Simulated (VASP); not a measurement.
# YIr2 (Fd-3m) in VASP: a series of runs

The runs below take YIr2 through single point, with PBEsol.

All numbers are computed with VASP 6.6.1; they aren't measurements. Logs are shortened: lines on timing, memory, paths and dates and some standing lists are left out, and cuts for length are marked.

## (1) The cell of the first run

The structure is cubic, space group Fd-3m (No. 227). Conventional cell: a = 7.529 Å, b = 7.529 Å, c = 7.529 Å, α = 90.00°, β = 90.00°, γ = 90.00°. Within 4.1 Å of Y (site symmetry -43m) lie 12 Ir at 3.12 Å and 4 Y at 3.26 Å. Ir (site symmetry -3m) has 6 Ir at 2.66 Å and 6 Y at 3.12 Å within 3.5 Å.

## (2) Single point, PBEsol

File INCAR:

```
ALGO = Fast
EDIFF = 1E-6
ENCUT = 520
GGA = PS
ISIF = 2
ISMEAR = 0
LASPH = T
LCHARG = T
LELF = T
LREAL = F
LVHAR = T
LWAVE = F
NBANDS = 38
NELM = 100
PREC = Accurate
SIGMA = 0.1
```

File KPOINTS:

```
k-points
0
Gamma
  8 8 8
```

File POSCAR:

```
YIr2
1.0
    0.0000000000      3.7644166911      3.7644166911
    3.7644166911      0.0000000000      3.7644166911
    3.7644166911      3.7644166911      0.0000000000
Y Ir
2 4
Direct
    0.5000000000      0.5000000000      0.5000000000
    0.7500000000      0.7500000000      0.7500000000
    0.1250000000      0.1250000000      0.1250000000
    0.6250000000      0.1250000000      0.1250000000
    0.1250000000      0.1250000000      0.6250000000
    0.1250000000      0.6250000000      0.1250000000
```

Potentials or basis: VASP PAW PBE potentials, release 64 (Y_sv, Ir).

On the command line:

```
$ cat potpaw_PBE.64/Y_sv/POTCAR potpaw_PBE.64/Ir/POTCAR > POTCAR
$ mpirun -np 1 vasp_std > vasp.out
```

OUTCAR:

```text
EDIFF = 1E-6
   ENCUT = 520
   GGA = PS
   ISIF = 2
   ISMEAR = 0
   LASPH = T
   LREAL = F
   NELM = 100
   PREC = Accurate

 ion  position               nearest neighbor table
   1  0.500  0.500  0.500-   5 3.12   6 3.12   4 3.12   5 3.12   4 3.12   6 3.12   3 3.12   3 3.12
                             3 3.12   4 3.12   5 3.12   6 3.12   2 3.26   2 3.26   2 3.26   2 3.26
   2  0.750  0.750  0.750-   4 3.12   6 3.12   4 3.12   5 3.12   5 3.12   6 3.12   3 3.12   6 3.12
                             3 3.12   3 3.12   4 3.12   5 3.12   1 3.26   1 3.26   1 3.26   1 3.26
   3  0.125  0.125  0.125-   4 2.66   5 2.66   6 2.66   5 2.66   6 2.66   4 2.66   1 3.12   2 3.12
                             1 3.12   2 3.12   1 3.12   2 3.12
   4  0.625  0.125  0.125-   3 2.66   5 2.66   6 2.66   3 2.66   5 2.66   6 2.66   2 3.12   1 3.12
                             2 3.12   1 3.12   1 3.12   2 3.12
   5  0.125  0.125  0.625-   3 2.66   3 2.66   4 2.66   6 2.66   6 2.66   4 2.66   1 3.12   2 3.12
                             1 3.12   2 3.12   1 3.12   2 3.12
   6  0.125  0.625  0.125-   3 2.66   5 2.66   3 2.66   4 2.66   5 2.66   4 2.66   1 3.12   2 3.12
                             1 3.12   2 3.12   1 3.12   2 3.12

  LATTYP: Found a face centered cubic cell.
 ALAT       =     7.5288333822

  Lattice vectors:

 A1 = (   0.0000000000,   3.7644166911,   3.7644166911)
 A2 = (   3.7644166911,   0.0000000000,   3.7644166911)
 A3 = (   3.7644166911,   3.7644166911,   0.0000000000)

Analysis of symmetry for initial positions (statically):
=====================================================================
 Subroutine PRICEL returns:
 Original cell was already a primitive cell.

 Routine SETGRP: Setting up the symmetry group for a
 face centered cubic supercell.

 Subroutine GETGRP returns: Found 48 space group operations
 (whereof 24 operations were pure point group operations)
 out of a pool of 48 trial point group operations.

The static configuration has the point symmetry T_d .
 The point group associated with its full space group is O_h .

Analysis of symmetry for dynamics (positions and initial velocities):
=====================================================================
 Subroutine PRICEL returns:
 Original cell was already a primitive cell.

 Routine SETGRP: Setting up the symmetry group for a
 face centered cubic supercell.

 Subroutine GETGRP returns: Found 48 space group operations
 (whereof 24 operations were pure point group operations)
 out of a pool of 48 trial point group operations.

The dynamic configuration has the point symmetry T_d .
 The point group associated with its full space group is O_h .

 Subroutine INISYM returns: Found 48 space group operations
 (whereof 24 operations are pure point group operations),
 and found     1 'primitive' translations

----------------------------------------------------------------------------------------

                                     Primitive cell

  volume of cell :     106.6898

  direct lattice vectors                    reciprocal lattice vectors
     0.000000000  3.764416691  3.764416691    -0.132822703  0.132822703  0.132822703
     3.764416691  0.000000000  3.764416691     0.132822703 -0.132822703  0.132822703
     3.764416691  3.764416691  0.000000000     0.132822703  0.132822703 -0.132822703

  length of vectors
     5.323689139  5.323689139  5.323689139     0.230055670  0.230055670  0.230055670

  position of ions in fractional coordinates (direct lattice)
     0.500000000  0.500000000  0.500000000
     0.750000000  0.750000000  0.750000000
     0.125000000  0.125000000  0.125000000
     0.625000000  0.125000000  0.125000000
     0.125000000  0.125000000  0.625000000
     0.125000000  0.625000000  0.125000000

  ion indices of the primitive-cell ions
   primitive index   ion index
                 1           1
                 2           2
                 3           3
                 4           4
                 5           5
                 6           6

----------------------------------------------------------------------------------------

 KPOINTS: k-points

Automatic generation of k-mesh.
 Grid dimensions read from file:
 generate k-points for:    8    8    8

 Generating k-lattice:

  Cartesian coordinates                     Fractional coordinates (reciprocal lattice)
    -0.016602838  0.016602838  0.016602838     0.125000000  0.000000000  0.000000000
     0.016602838 -0.016602838  0.016602838     0.000000000  0.125000000  0.000000000
     0.016602838  0.016602838 -0.016602838     0.000000000  0.000000000  0.125000000

  Length of vectors
     0.028756959  0.028756959  0.028756959

  Shift w.r.t. Gamma in fractional coordinates (k-lattice)
     0.000000000  0.000000000  0.000000000

 Subroutine IBZKPT returns following result:
 ===========================================

 Found     29 irreducible k-points:

 Following reciprocal coordinates:
            Coordinates               Weight
  0.000000  0.000000  0.000000      1.000000
  0.125000  0.000000  0.000000      8.000000
  0.250000  0.000000  0.000000      8.000000
  0.375000  0.000000  0.000000      8.000000
  0.500000  0.000000  0.000000      4.000000
  0.125000  0.125000  0.000000      6.000000
[... 16 lines left out ...]
  0.500000  0.250000  0.125000     48.000000
 -0.375000  0.250000  0.125000     24.000000
 [... further k-points ...]
   k-points           NKPTS =     29   k-points in BZ     NKDIM =     29   number of bands    NBANDS=     38
   number of dos      NEDOS =    301   number of ions     NIONS =      6
   total plane-waves  NPLWV =  64000
   dimension x,y,z NGX =    40 NGY =   40 NGZ =   40
   dimension x,y,z NGXF=    80 NGYF=   80 NGZF=   80
   ions per type =               2   4
   NGX,Y,Z   is equivalent  to a cutoff of  12.49, 12.49, 12.49 a.u.
   NGXF,Y,Z  is equivalent  to a cutoff of  24.98, 24.98, 24.98 a.u.
 SYSTEM =  unknown system
   PREC   = accura    normal or accurate (medium, high low for compatibility)
   ISTART =      0    job   : 0-new  1-cont  2-samecut
   ICHARG =      2    charge: 1-file 2-atom 10-const
   ISPIN  =      1    spin polarized calculation?
   LNONCOLLINEAR =      F non collinear calculations
   LSORBIT =      F    spin-orbit coupling
   LASPH  =      T    aspherical Exc in radial PAW
   ENCUT  =  520.0 eV  38.22 Ry    6.18 a.u.   9.90  9.90  9.90*2*pi/ulx,y,z
   NELM   =    100;   NELMIN=  2; NELMDL= -5     # of ELM steps
   EDIFF  = 0.1E-05   stopping-criterion for ELM
   LREAL  =      F    real-space projection
   EDIFFG = 0.1E-04   stopping-criterion for IOM
   NSW    =      0    number of steps for IOM
   IBRION =     -1    ionic relax: 0-MD 1-quasi-New 2-CG
   NFREE  =      0    steps in history (QN), initial steepest desc. (CG)
   ISIF   =      2    stress and relaxation
   ISYM   =      2    0-nonsym 1-usesym 2-fastsym
   POTIM  = 0.5000    time-step for ionic-motion
   TEBEG  =    0.0;   TEEND  =   0.0 temperature during run
   PSTRESS=    0.0 pullay stress
   NELECT =      58.0000    total number of electrons
   NUPDOWN=      -1.0000    fix difference up-down
   EMIN   =  10.00;   EMAX   =-10.00  energy-range for DOS
   EFERMI =   0.00;   METHOD = LEGACY
   ISMEAR =     0;   SIGMA  =   0.10  broadening in eV -4-tet -1-fermi 0-gaus
   EFERMI_NEDOS =   21; number of points for ismear=-14 and -15
   IALGO  =     68    algorithm
   IMIX   =      4    mixing-type and parameters
     AMIX     =   0.40;   BMIX     =  1.00
     AMIX_MAG =   1.60;   BMIX_MAG =  1.00
  volume/ion in A,a.u.               =      17.78       120.00
  Fermi-wavevector in a.u.,A,eV,Ry     =   1.336113  2.524887 24.289087  1.785198
  Thomas-Fermi vector in A             =   2.464765
   LORBIT       =      0    0 simple, 1 ext, 2 COOP (PROOUT), +10 PAW based schemes
   GGA     = PS    functional components
   LHFCALC =     F    Hartree Fock is set to
   AEXX    =    0.0000 exact exchange contribution
   IVDW    =     0    specifies the selected vdW correction
   LEPSILON=     F    determine dielectric tensor
   LRPA    =     F    only Hartree local field effects (RPA)
 non-spin polarized calculation
 RMM-DIIS sequential band-by-band and
 Gauss-broadening in eV      SIGMA  =   0.10
  energy-cutoff  :      520.00
  volume of cell :      106.69
 maximum number of plane-waves:      2892
   NGX = 19   NGY = 19   NGZ = 19

 number of electron      58.0000002 magnetization

 Free energy of the ion-electron system (eV)
  ---------------------------------------------------
  ext. energy  EPLUGINS =         0.00000000
  ---------------------------------------------------
  free energy    TOTEN  =       -57.72767506 eV

  energy without entropy =      -57.71352121  energy(sigma->0) =      -57.72059814

 E-fermi :   7.0534     XC(G=0): -12.5179

 val. band max:        7.0337607020   @ k =   0.2500   0.2500   0.0000
 cond. band min:       7.0743502792   @ k =   0.0000   0.0000   0.0000
 fundamental gap:      0.0405895772
 Fermi energy:         7.0534426230

 k-point     1 :       0.0000    0.0000    0.0000
  band No.  band energies     occupation
      1     -35.0680      2.00000
      2     -34.9261      2.00000
      3     -15.3023      2.00000
      4     -15.3023      2.00000
      5     -15.3023      2.00000
      6     -14.9147      2.00000
[... 30 lines left out ...]
     37       9.8641      0.00000
     38       9.8641      0.00000

 k-point     2 :       0.1250    0.0000    0.0000
  band No.  band energies     occupation
      1     -35.0638      2.00000
      2     -34.9302      2.00000
      3     -15.3071      2.00000
      4     -15.3071      2.00000
      5     -15.2984      2.00000
      6     -14.9226      2.00000
[... 30 lines left out ...]
     37       9.7938      0.00000
     38      10.2961      0.00000

 k-point     3 :       0.2500    0.0000    0.0000
  band No.  band energies     occupation
      1     -35.0526      2.00000
      2     -34.9412      2.00000
      3     -15.3180      2.00000
      4     -15.3180      2.00000
      5     -15.2977      2.00000
      6     -14.9317      2.00000
[... 30 lines left out ...]
     37       9.9021      0.00000
[... 781 lines left out ...]
 k-point    23 :       0.5000    0.2500    0.1250
  band No.  band energies     occupation
      1     -35.0290      2.00000
      2     -34.9644      2.00000
      3     -15.3820      2.00000
      4     -15.3461      2.00000
      5     -15.2235      2.00000
      6     -15.0001      2.00000
[... 30 lines left out ...]
     37      10.0020      0.00000
     38      11.3241      0.00000

 k-point    24 :      -0.3750    0.2500    0.1250
  band No.  band energies     occupation
      1     -35.0212      2.00000
      2     -34.9721      2.00000
      3     -15.3920      2.00000
      4     -15.3510      2.00000
      5     -15.2179      2.00000
      6     -15.0042      2.00000
[... 30 lines left out ...]
     37      10.3421      0.00000
     38      10.7025      0.00000

 [... further k-points ...]
[... 5 lines left out ...]
  --------------------------------------------------------------------------------------
  -------------------------------------------------------------------------------------
  Total       -1.8903405     -1.8903405     -1.8903405      0.0000000     -0.0000000     -0.0000000
  in kB      -28.3875263    -28.3875263    -28.3875263      0.0000000     -0.0000000     -0.0000000
  external PRESSURE =     -28.3875263 kB  Pullay stress =       0.0000000 kB

 VOLUME and BASIS-vectors are now :
 -----------------------------------------------------------------------------
  energy-cutoff  :      520.00
  volume of cell :      106.69
      direct lattice vectors                 reciprocal lattice vectors
     0.000000000  3.764416691  3.764416691    -0.132822703  0.132822703  0.132822703
     3.764416691  0.000000000  3.764416691     0.132822703 -0.132822703  0.132822703
     3.764416691  3.764416691  0.000000000     0.132822703  0.132822703 -0.132822703

 POSITION                                       TOTAL-FORCE (eV/Angst)
 -----------------------------------------------------------------------------------
      3.76442      3.76442      3.76442         0.000000      0.000000      0.000000
      5.64663      5.64663      5.64663        -0.000000     -0.000000     -0.000000
      0.94110      0.94110      0.94110        -0.000000      0.000000      0.000000
      0.94110      2.82331      2.82331        -0.000000      0.000000      0.000000
      2.82331      2.82331      0.94110        -0.000000      0.000000      0.000000
      2.82331      0.94110      2.82331        -0.000000      0.000000      0.000000
 -----------------------------------------------------------------------------------
    total drift:                               -0.000000     -0.000000      0.000000

  FREE ENERGIE OF THE ION-ELECTRON SYSTEM (eV)
  ---------------------------------------------------
  free  energy   TOTEN  =       -57.7276750625 eV

  energy  without entropy=      -57.7135212090  energy(sigma->0) =      -57.72059814
```

Wall time 1.8 min (1 thread of Intel Xeon 6975P-C (Granite Rapids), shared host); peak memory 0.32 GiB.

Results:

```yaml
Free_energy: -57.7277 eV
Pressure: -2.8 GPa
Band_gap_on_the_k_mesh: zero (bands 29 and 30 overlap by 0.56 eV)
```

Caveat: the PAW data sets were made with another functional, which shifts forces and pressure a little; spin-orbit coupling is left out, which moves the levels of the heavy elements.

(Continued in part 2 of 2.)

The gap in the log of VASP goes by the Fermi energy; the results here count the filled bands.